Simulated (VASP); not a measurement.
# CrAgSe2: the band gap, functional by functional, part 2 of 2

Aim: the gap of CrAgSe2 on one structure at many levels of theory. The starting structure is a measured crystal structure from the Crystallography Open Database. The atoms were first relaxed with LDA+U (Cr d 3.7 eV, Ag d 5 eV) in that cell, in a run that isn't shown, and the relaxed structure is the one below. Meshes and data sets differ where the inputs say so.

VASP 6.6.1.

Results so far: LDA 0.239 eV.

**3. Bands with PBE**

Level of this step: PBE, spin-polarised from an antiferromagnetic start; plane waves and PAW (Ag, Se, Cr_pv) (VASP).

PBE, the usual starting point, adds the gradient of the density.

INCAR reads:

```
SYSTEM = CrAgSe2
PREC = Accurate
ENCUT = 350
EDIFF = 1E-06
NELM = 100
ISMEAR = 0
SIGMA = 0.03
LREAL = .FALSE.
ALGO = Normal
GGA = PE
NBANDS = 59
ISPIN = 2
MAGMOM = 0 0 0 0 0 0 3 -3
LASPH = .TRUE.
LMAXMIX = 4
LORBIT = 11
LWAVE = .FALSE.
LCHARG = .FALSE.
KPAR = 8
```

POSCAR reads:

```
CrAgSe2
1.0
    1.8410000000      1.0629018456      7.0766666667
   -1.8410000000      1.0629018456      7.0766666667
    0.0000000000     -4.2516073824     14.1533333334
Ag Se Cr
2 4 2
Direct
    0.8543078305      0.8543078305      0.4274949362
    0.8543078305      0.8543078305      0.9274949362
    0.2694210239      0.2694210239      0.1337267626
    0.2694210239      0.2694210239      0.6337267626
    0.7347525319      0.7347525319      0.3683789612
    0.7347525319      0.7347525319      0.8683789612
    0.0045186137      0.0045186137      0.0018993400
    0.0045186137      0.0045186137      0.5018993400
```

KPOINTS reads:

```
Automatic mesh
0
Gamma
8 8 4
0 0 0
```

KPOINTS_OPT reads:

```
Line mode
8
Line-mode
Reciprocal
  0.00000000   0.00000000   0.00000000 GAMMA
  0.50000000   0.50000000   0.00000000 Y

  0.50000000   0.50000000   0.00000000 Y
 -0.54313562  -0.54313562  -2.38200545 F

 -0.54313562  -0.54313562  -2.38200545 F
  0.50000000   0.50000000   0.50000000 L

  0.50000000   0.50000000   0.50000000 L
  0.73872027   0.26127973   0.50000000 I

  0.26127973  -0.26127973   0.50000000 I1
  0.00000000   0.00000000   0.50000000 Z

  0.00000000   0.00000000   0.50000000 Z
  1.54313562   1.54313562   3.38200545 F1

  0.50000000   0.50000000   0.00000000 Y
  0.65914684   0.34085316   0.00000000 X1

  0.34085316  -0.34085316   0.00000000 X
  0.00000000   0.00000000   0.00000000 GAMMA

  0.00000000   0.00000000   0.00000000 GAMMA
  0.50000000   0.00000000   0.00000000 N

  0.50000000   0.00000000   0.50000000 M
  0.00000000   0.00000000   0.00000000 GAMMA
```

PAW data sets: Ag, Se and Cr_pv (PBE family, release 64).

Run with:

```sh
> mpirun -np 8 vasp_std
```

Log:

```text
[banner, memory and clock lines left out]
running    8 mpi-ranks, on    1 nodes
[...]
[... a notice as in an earlier step ...]

 LDA part: xc-table for (Slater+PW92), standard interpolation
 [... a notice as in an earlier step ...]

 POSCAR, INCAR and KPOINTS ok, starting setup
[...]
entering main loop
       N       E                     dE             d eps       ncg     rms          rms(c)
DAV:   1     0.476023622811E+03    0.47602E+03   -0.26899E+04 19888   0.846E+02
DAV:   2    -0.135081900780E+02   -0.48953E+03   -0.46143E+03 20044   0.258E+02
DAV:   3    -0.440085151361E+02   -0.30500E+02   -0.29975E+02 21404   0.701E+01
DAV:   4    -0.444707102173E+02   -0.46220E+00   -0.46117E+00 21432   0.855E+00
[...]
DAV:  14    -0.412770200974E+02   -0.13523E-04   -0.28180E-05 21496   0.357E-02    0.257E-02
DAV:  15    -0.412770315906E+02   -0.11493E-04   -0.16828E-05 20370   0.159E-02    0.710E-03
DAV:  16    -0.412770319817E+02   -0.39110E-06   -0.12224E-06 16581   0.559E-03
   1 F= -.41277032E+02 E0= -.41277032E+02  d E =-.332879E-15  mag=     0.0000
 Start KPOINTS_OPT (optional k-point list driver)
k-point batch [1-78\80]
       N       E                     dE             ncg
DAV:   1     0.791836694782E+04   -0.60941E+05    20056
DAV:   2    -0.301416370778E+05   -0.38060E+05    20026
DAV:   3    -0.324244452244E+05   -0.22828E+04    21374
DAV:   4    -0.324597165334E+05   -0.35271E+02    22556
DAV:   5    -0.324606005053E+05   -0.88397E+00    24390
DAV:   6    -0.324606308547E+05   -0.30349E-01    24063
DAV:   7    -0.324606314619E+05   -0.60721E-03    25750
DAV:   8    -0.324606314696E+05   -0.76959E-05    16881
DAV:   9    -0.324606314701E+05   -0.47819E-06    16357
k-point batch [79-80\80]
       N       E                     dE             ncg
DAV:   1     0.694523127469E+05   -0.84994E+02      512
DAV:   2     0.684855819947E+05   -0.96673E+03      508
DAV:   3     0.684276788010E+05   -0.57903E+02      552
DAV:   4     0.684267139272E+05   -0.96487E+00      576
DAV:   5     0.684266862701E+05   -0.27657E-01      568
DAV:   6     0.684266849634E+05   -0.13067E-02      629
DAV:   7     0.684266849213E+05   -0.42111E-04      688
DAV:   8     0.684266849211E+05   -0.19721E-06      429
```

It took 13 min on 8 MPI ranks of AMD EPYC 7R43, shared host; peak memory 9.4 GiB.

OUTCAR, selected parts (step 3):

```text
  Total        1.6544823      0.5928253      0.7254809      0.0000000     -0.1522784      0.0000000
  in kB       15.9520228      5.7158444      6.9948696      0.0000000     -1.4682227      0.0000000
  external PRESSURE =       9.5542456 kB  Pullay stress =       0.0000000 kB

 POSITION                                       TOTAL-FORCE (eV/Angst)
 -----------------------------------------------------------------------------------
      0.00000     -0.00145     18.14178         0.000000     -0.001048     -0.149719
      0.00000     -2.12725     25.21845         0.000000     -0.001048     -0.149719
      0.00000      0.00418      5.70589         0.000000      0.006525      0.365900
      0.00000     -2.12162     12.78255         0.000000      0.006525      0.365900
      0.00000     -0.00426     15.61299         0.000000     -0.013586     -0.249314
      0.00000     -2.13007     22.68965         0.000000     -0.013586     -0.249314
      0.00000      0.00153      0.09084         0.000000      0.008109      0.033134
      0.00000     -2.12427      7.16750         0.000000      0.008109      0.033134
 -----------------------------------------------------------------------------------
    total drift:                                0.000000     -0.000168     -0.001102

  FREE ENERGIE OF THE ION-ELECTRON SYSTEM (eV)
  ---------------------------------------------------
  free  energy   TOTEN  =       -41.2770319817 eV

  energy  without entropy=      -41.2770319817  energy(sigma->0) =      -41.27703198

 magnetization (x)
# of ion       s       p       d       tot
------------------------------------------
    1       -0.000  -0.002  -0.003  -0.005
    2        0.000   0.002   0.003   0.005
    3       -0.001  -0.019   0.002  -0.019
    4        0.001   0.019  -0.002   0.019
    5        0.002   0.033  -0.003   0.031
    6       -0.002  -0.033   0.003  -0.031
    7        0.026   0.026   2.806   2.858
    8       -0.026  -0.026  -2.806  -2.858
--------------------------------------------------
tot          0.000   0.000   0.000   0.000

[... 2 parts as in an earlier step ...]

[... 1 further part left out ...]
[key lines of the parts left out:]
E-fermi :   5.5050
```

PBE gives a least gap of 0.386 eV, and a least direct gap of 0.711 eV. The least gap is +0.147 eV from that of LDA.

**4. Bands with r2SCAN**

r2SCAN adds the kinetic-energy density, costs more than a GGA and is run with LASPH.

Edit INCAR of step 3 so:

```diff
@@ -9,3 +9,4 @@
 ALGO = Normal
-GGA = PE
+METAGGA = R2SCAN
+LASPH = .TRUE.
 NBANDS = 59
@@ -13,3 +14,2 @@
 MAGMOM = 0 0 0 0 0 0 3 -3
-LASPH = .TRUE.
 LMAXMIX = 4
```

POSCAR is that of step 3.

KPOINTS is that of step 3.

KPOINTS_OPT is that of step 3.

Run with:

```sh
> mpirun -np 8 vasp_std
```

Log:

```text
[banner, memory and clock lines left out]
running    8 mpi-ranks, on    1 nodes
[...]
[... a notice as in an earlier step ...]

|                                                                             |
|               ----> ADVICE to this user running VASP <----                  |
|                                                                             |
|     You enforced a specific xc type in the INCAR file but a different       |
|     [... a line on the potential file left out ...]
|     I HOPE YOU KNOW WHAT YOU ARE DOING!                                     |
|                                                                             |

 LDA part: xc-table for (None), standard interpolation
 [... a notice as in an earlier step ...]

 POSCAR, INCAR and KPOINTS ok, starting setup
[...]
entering main loop
       N       E                     dE             d eps       ncg     rms          rms(c)
DAV:   1     0.386225835238E+03    0.38623E+03   -0.27468E+04 19880   0.868E+02
[...]
hard stop encountered!  aborting job ...
|                                                                             |
|           W    W    AA    RRRRR   N    N  II  N    N   GGGG   !!!           |
|           W    W   A  A   R    R  NN   N  II  NN   N  G    G  !!!           |
|           W    W  A    A  R    R  N N  N  II  N N  N  G       !!!           |
|           W WW W  AAAAAA  RRRRR   N  N N  II  N  N N  G  GGG   !            |
|           WW  WW  A    A  R   R   N   NN  II  N   NN  G    G                |
|           W    W  A    A  R    R  N    N  II  N    N   GGGG   !!!           |
|                                                                             |
|     The electronic self-consistency was not achieved in the given           |
|     number of steps (NELM). The forces and other quantities evaluated       |
|     might not be reliable so examine the results carefully. If you find     |
|     spurious results, we suggest increasing NELM, if you were close to      |
|     convergence or switching to a different ALGO or adjusting the           |
|     density mixing parameters otherwise.                                    |
|                                                                             |

 soft stop encountered!  aborting job ...
```

It took 21 min on 8 MPI ranks.

The run was stopped at its time limit.

**5. Bands with TB-mBJ**

TB-mBJ is a local potential fitted to gaps: it costs far less than a hybrid but gives no energy. Its energies, forces and stress mean nothing.

Edit INCAR of step 4 so:

```diff
@@ -4,3 +4,3 @@
 EDIFF = 1E-06
-NELM = 100
+NELM = 150
 ISMEAR = 0
@@ -9,3 +9,3 @@
 ALGO = Normal
-METAGGA = R2SCAN
+METAGGA = MBJ
 LASPH = .TRUE.
```

POSCAR is that of step 4.

KPOINTS is that of step 4.

KPOINTS_OPT is that of step 4.

Run with:

```sh
> mpirun -np 8 vasp_std
```

Log:

```text
[banner, memory and clock lines left out]
running    8 mpi-ranks, on    1 nodes
[...]
[... a notice as in an earlier step ...]

 [... a notice as in an earlier step ...]

 LDA part: xc-table for (None), standard interpolation
 [... a notice as in an earlier step ...]

 POSCAR, INCAR and KPOINTS ok, starting setup
[...]
entering main loop
       N       E                     dE             d eps       ncg     rms          rms(c)
DAV:   1     0.163145173139E+04    0.16315E+04   -0.26408E+04 19808   0.842E+02
DAV:   2     0.114814937699E+04   -0.48330E+03   -0.45572E+03 19953   0.255E+02
DAV:   3     0.111880247833E+04   -0.29347E+02   -0.28729E+02 23070   0.685E+01
DAV:   4     0.111827499172E+04   -0.52749E+00   -0.49791E+00 22280   0.853E+00
[...]
DAV:  21     0.105481498086E+04    0.20411E+05   -0.17482E+04 23718   0.918E+02    0.787E+02
DAV:  22    -0.362941966366E+03   -0.14178E+04   -0.17624E+04 24717   0.683E+02    0.355E+02
[...]
the old and the new charge density differ
 old charge density:    69.99978 new   70.01421
BRMIX: very serious problems
 the old and the new charge density differ
 old charge density:    69.99978 new   70.01421
BRMIX: very serious problems
 the old and the new charge density differ
 old charge density:    69.99978 new   70.01421
BRMIX: very serious problems
 the old and the new charge density differ
 old charge density:    69.99978 new   70.01421
BRMIX: very serious problems
 the old and the new charge density differ
 old charge density:    69.99978 new   70.01421
BRMIX: very serious problems
 the old and the new charge density differ
 old charge density:    69.99978 new   70.01421
BRMIX: very serious problems
 the old and the new charge density differ
 old charge density:    69.99978 new   70.01421
BRMIX: very serious problems
 the old and the new charge density differ
 old charge density:    69.99978 new   70.01421
    0.843E+02
 hard stop encountered!  aborting job ...
 [... a notice as in an earlier step ...]

 soft stop encountered!  aborting job ...
   1 F= -.12034500E+06 E0= -.12034500E+06  d E =-.857624E-03  mag=    -0.0000
 Start KPOINTS_OPT (optional k-point list driver)
k-point batch [1-78\80]
       N       E                     dE             ncg
```

Elapsed: 21 min, on 8 MPI ranks.

The run was stopped at its time limit; its electronic loop was diverging by then, so more time would not have helped.

**6. Bands with LDA+U (Cr d 3.7 eV, Ag d 5 eV)**

The U is chosen by hand, not computed for this crystal, and pushes the named shell towards whole occupations.

INCAR reads:

```
SYSTEM = CrAgSe2
PREC = Accurate
ENCUT = 350
EDIFF = 1E-06
NELM = 100
ISMEAR = 0
SIGMA = 0.03
LREAL = .FALSE.
ALGO = Normal
GGA = CA
NBANDS = 59
ISPIN = 2
MAGMOM = 0 0 0 0 0 0 3 -3
LDAU = .TRUE.
LDAUTYPE = 2
LDAUL = 2 -1 2
LDAUU = 5 0 3.7
LDAUJ = 0 0 0
LDAUPRINT = 1
LASPH = .TRUE.
LMAXMIX = 4
LORBIT = 11
LWAVE = .FALSE.
LCHARG = .FALSE.
KPAR = 8
```

POSCAR is that of step 5.

KPOINTS is that of step 5.

KPOINTS_OPT is that of step 5.

The projector-augmented-wave data sets are Ag, Se and Cr_pv (LDA family, release 64).

Run with:

```sh
> mpirun -np 8 vasp_std
```

Log:

```text
[banner, memory and clock lines left out]
running    8 mpi-ranks, on    1 nodes
[...]
[... a notice as in an earlier step ...]

 LDA part: xc-table for (Slater(with rela. corr.)+CA(PZ))
 , standard interpolation
 [... a notice as in an earlier step ...]

 POSCAR, INCAR and KPOINTS ok, starting setup
[...]
entering main loop
       N       E                     dE             d eps       ncg     rms          rms(c)
DAV:   1     0.485771764743E+03    0.48577E+03   -0.27004E+04 19872   0.845E+02
DAV:   2    -0.908357650641E+01   -0.49486E+03   -0.46782E+03 20006   0.258E+02
DAV:   3    -0.398811912778E+02   -0.30798E+02   -0.30301E+02 21519   0.708E+01
DAV:   4    -0.403684251747E+02   -0.48723E+00   -0.48360E+00 22032   0.874E+00
[...]
DAV:  14    -0.392968127485E+02   -0.11674E-04   -0.16832E-05 22925   0.210E-02    0.132E-02
DAV:  15    -0.392968151252E+02   -0.23767E-05   -0.28356E-06 19137   0.830E-03    0.642E-03
DAV:  16    -0.392968151878E+02   -0.62611E-07   -0.40442E-07 10689   0.438E-03
   1 F= -.39296815E+02 E0= -.39296815E+02  d E =-.323529E-14  mag=     0.0000
 Start KPOINTS_OPT (optional k-point list driver)
k-point batch [1-78\80]
       N       E                     dE             ncg
DAV:   1     0.508111005349E+04   -0.63778E+05    20016
DAV:   2    -0.335678386917E+05   -0.38649E+05    19963
DAV:   3    -0.359016462663E+05   -0.23338E+04    22148
DAV:   4    -0.359380269914E+05   -0.36381E+02    22529
DAV:   5    -0.359388788144E+05   -0.85182E+00    24852
DAV:   6    -0.359388922215E+05   -0.13407E-01    20247
DAV:   7    -0.359388924155E+05   -0.19398E-03    21426
DAV:   8    -0.359388924209E+05   -0.54119E-05    16392
DAV:   9    -0.359388924214E+05   -0.42922E-06    15775
k-point batch [79-80\80]
       N       E                     dE             ncg
DAV:   1     0.693807644236E+05   -0.15654E+03      512
DAV:   2     0.683975955829E+05   -0.98317E+03      508
DAV:   3     0.683385529178E+05   -0.59043E+02      568
DAV:   4     0.683376088988E+05   -0.94402E+00      576
DAV:   5     0.683375842644E+05   -0.24634E-01      653
DAV:   6     0.683375839628E+05   -0.30158E-03      541
DAV:   7     0.683375839592E+05   -0.36047E-05      552
DAV:   8     0.683375839591E+05   -0.98575E-07      385
```

The job ended after 11 min (8 MPI ranks; peak memory 9.4 GiB; 1.5 h of CPU time).

Parts of OUTCAR (step 6):

```text
  Total       -2.1646364     -2.8571182     -5.2689156      0.0000000     -0.0871953      0.0000000
  in kB      -20.8707763    -27.5474790    -50.8013073      0.0000000     -0.8407106      0.0000000
  external PRESSURE =     -33.0731875 kB  Pullay stress =       0.0000000 kB

 POSITION                                       TOTAL-FORCE (eV/Angst)
 -----------------------------------------------------------------------------------
      0.00000     -0.00145     18.14178         0.000000     -0.001286     -0.000268
      0.00000     -2.12725     25.21845         0.000000     -0.001286     -0.000268
      0.00000      0.00418      5.70589         0.000000      0.000305      0.000893
      0.00000     -2.12162     12.78255         0.000000      0.000305      0.000893
      0.00000     -0.00426     15.61299         0.000000     -0.000064     -0.004448
      0.00000     -2.13007     22.68965         0.000000     -0.000064     -0.004448
      0.00000      0.00153      0.09084         0.000000      0.001045      0.003823
      0.00000     -2.12427      7.16750         0.000000      0.001045      0.003823
 -----------------------------------------------------------------------------------
    total drift:                                0.000000     -0.000290     -0.001289

  FREE ENERGIE OF THE ION-ELECTRON SYSTEM (eV)
  ---------------------------------------------------
  free  energy   TOTEN  =       -39.2968151878 eV

  energy  without entropy=      -39.2968151878  energy(sigma->0) =      -39.29681519

 magnetization (x)
# of ion       s       p       d       tot
------------------------------------------
    1       -0.000  -0.002  -0.001  -0.003
    2        0.000   0.002   0.001   0.003
    3       -0.002  -0.033   0.002  -0.033
    4        0.002   0.033  -0.002   0.033
    5        0.002   0.048  -0.003   0.048
    6       -0.002  -0.048   0.003  -0.048
    7        0.024   0.022   3.126   3.172
    8       -0.024  -0.022  -3.126  -3.172
--------------------------------------------------
tot          0.000   0.000   0.000   0.000

[... 2 parts as in an earlier step ...]

[... 1 further part left out ...]
[key lines of the parts left out:]
E-fermi :   5.1666
```

LDA+U (Cr d 3.7 eV, Ag d 5 eV) gives a least gap of 0.326 eV, and a least direct gap of 0.866 eV. The least gap is +0.087 eV from that of LDA.

**7. Bands with r2SCAN+U (Cr d 1.9 eV, Ag d 2.5 eV)**

Edit INCAR of step 6 so:

```diff
@@ -9,3 +9,4 @@
 ALGO = Normal
-GGA = CA
+METAGGA = R2SCAN
+LASPH = .TRUE.
 NBANDS = 59
@@ -16,6 +17,5 @@
 LDAUL = 2 -1 2
-LDAUU = 5 0 3.7
+LDAUU = 2.5 0 1.9
 LDAUJ = 0 0 0
 LDAUPRINT = 1
-LASPH = .TRUE.
 LMAXMIX = 4
```

POSCAR is that of step 6.

KPOINTS is that of step 6.

KPOINTS_OPT is that of step 6.

The projector-augmented-wave data sets are Ag, Se and Cr_pv (PBE family, release 64).

Run with:

```sh
> mpirun -np 8 vasp_std
```

Log:

```text
[... set-up lines as in an earlier step ...]
 entering main loop
       N       E                     dE             d eps       ncg     rms          rms(c)
DAV:   1     0.393699926235E+03    0.39370E+03   -0.27579E+04 19872   0.868E+02
DAV:   2    -0.115298962014E+03   -0.50900E+03   -0.48074E+03 19988   0.265E+02
DAV:   3    -0.146889368741E+03   -0.31590E+02   -0.31059E+02 21651   0.728E+01
DAV:   4    -0.147377392152E+03   -0.48802E+00   -0.48237E+00 22741   0.892E+00
DAV:   5    -0.147390907359E+03   -0.13515E-01   -0.13490E-01 25215   0.145E+00    0.206E+01
DAV:   6    -0.132621480505E+03    0.14769E+02   -0.49231E+01 21667   0.448E+01    0.493E+01
DAV:   7    -0.130902619595E+03    0.17189E+01   -0.72783E+00 21247   0.227E+01    0.172E+01
DAV:   8    -0.130797576423E+03    0.10504E+00   -0.12592E+00 20801   0.909E+00    0.791E+00
DAV:   9    -0.130850316095E+03   -0.52740E-01   -0.34544E-01 22430   0.346E+00    0.357E+00
```

The job ended after 21 min (8 MPI ranks).

The run was stopped at its time limit.

**8. Comparison**

```
                              level            ended  gap (eV)  least direct gap (eV)   mesh  core minutes
                                LDA        converged     0.239                  0.467  8×8×4         122.0
                                PBE        converged     0.386                  0.711  8×8×4         101.0
                             r2SCAN  cut off by time         -                      -  8×8×4         168.0
                             TB-mBJ  cut off by time         -                      -  8×8×4         168.0
     LDA+U (Cr d 3.7 eV, Ag d 5 eV)        converged     0.326                  0.866  8×8×4          90.1
r2SCAN+U (Cr d 1.9 eV, Ag d 2.5 eV)  cut off by time         -                      -  8×8×4         168.0
```

Core minutes are wall time times ranks of the run shown, on a shared host.

**9. Outcome**

```
gap, LDA                            : 0.239 eV
gap, PBE                            : 0.386 eV
gap, LDA+U (Cr d 3.7 eV, Ag d 5 eV) : 0.326 eV
```

In words: Without spin-orbit coupling the gap of CrAgSe2 runs from 0.239 eV (LDA) to 0.386 eV (PBE). The magnetic order was set by hand, and the gap can differ in another. With LDA the atoms feel forces of up to 0.4 eV/Å on this structure, so their positions aren't those of that level, which can move the gap. Direct gaps are counted within one spin. These are gaps between Kohn-Sham or generalised Kohn-Sham levels of a static lattice, without excitons or temperature. No result to use came from r2SCAN, TB-mBJ and r2SCAN+U (Cr d 1.9 eV, Ag d 2.5 eV). Further runs on this material are not shown.

[Lines on the potential files, build, host, timing and source positions are cut from VASP's logs without a mark.]

[Logs are printed without paths, hosts, clocks, repeated set-up lines and the standing remarks that a program may print on its own settings, such as how far it seeks lower states.]

[Hosts, paths, dates, database ids (printed as entryN), source tags and the programs' standing remarks are cut or masked in the printed files.]
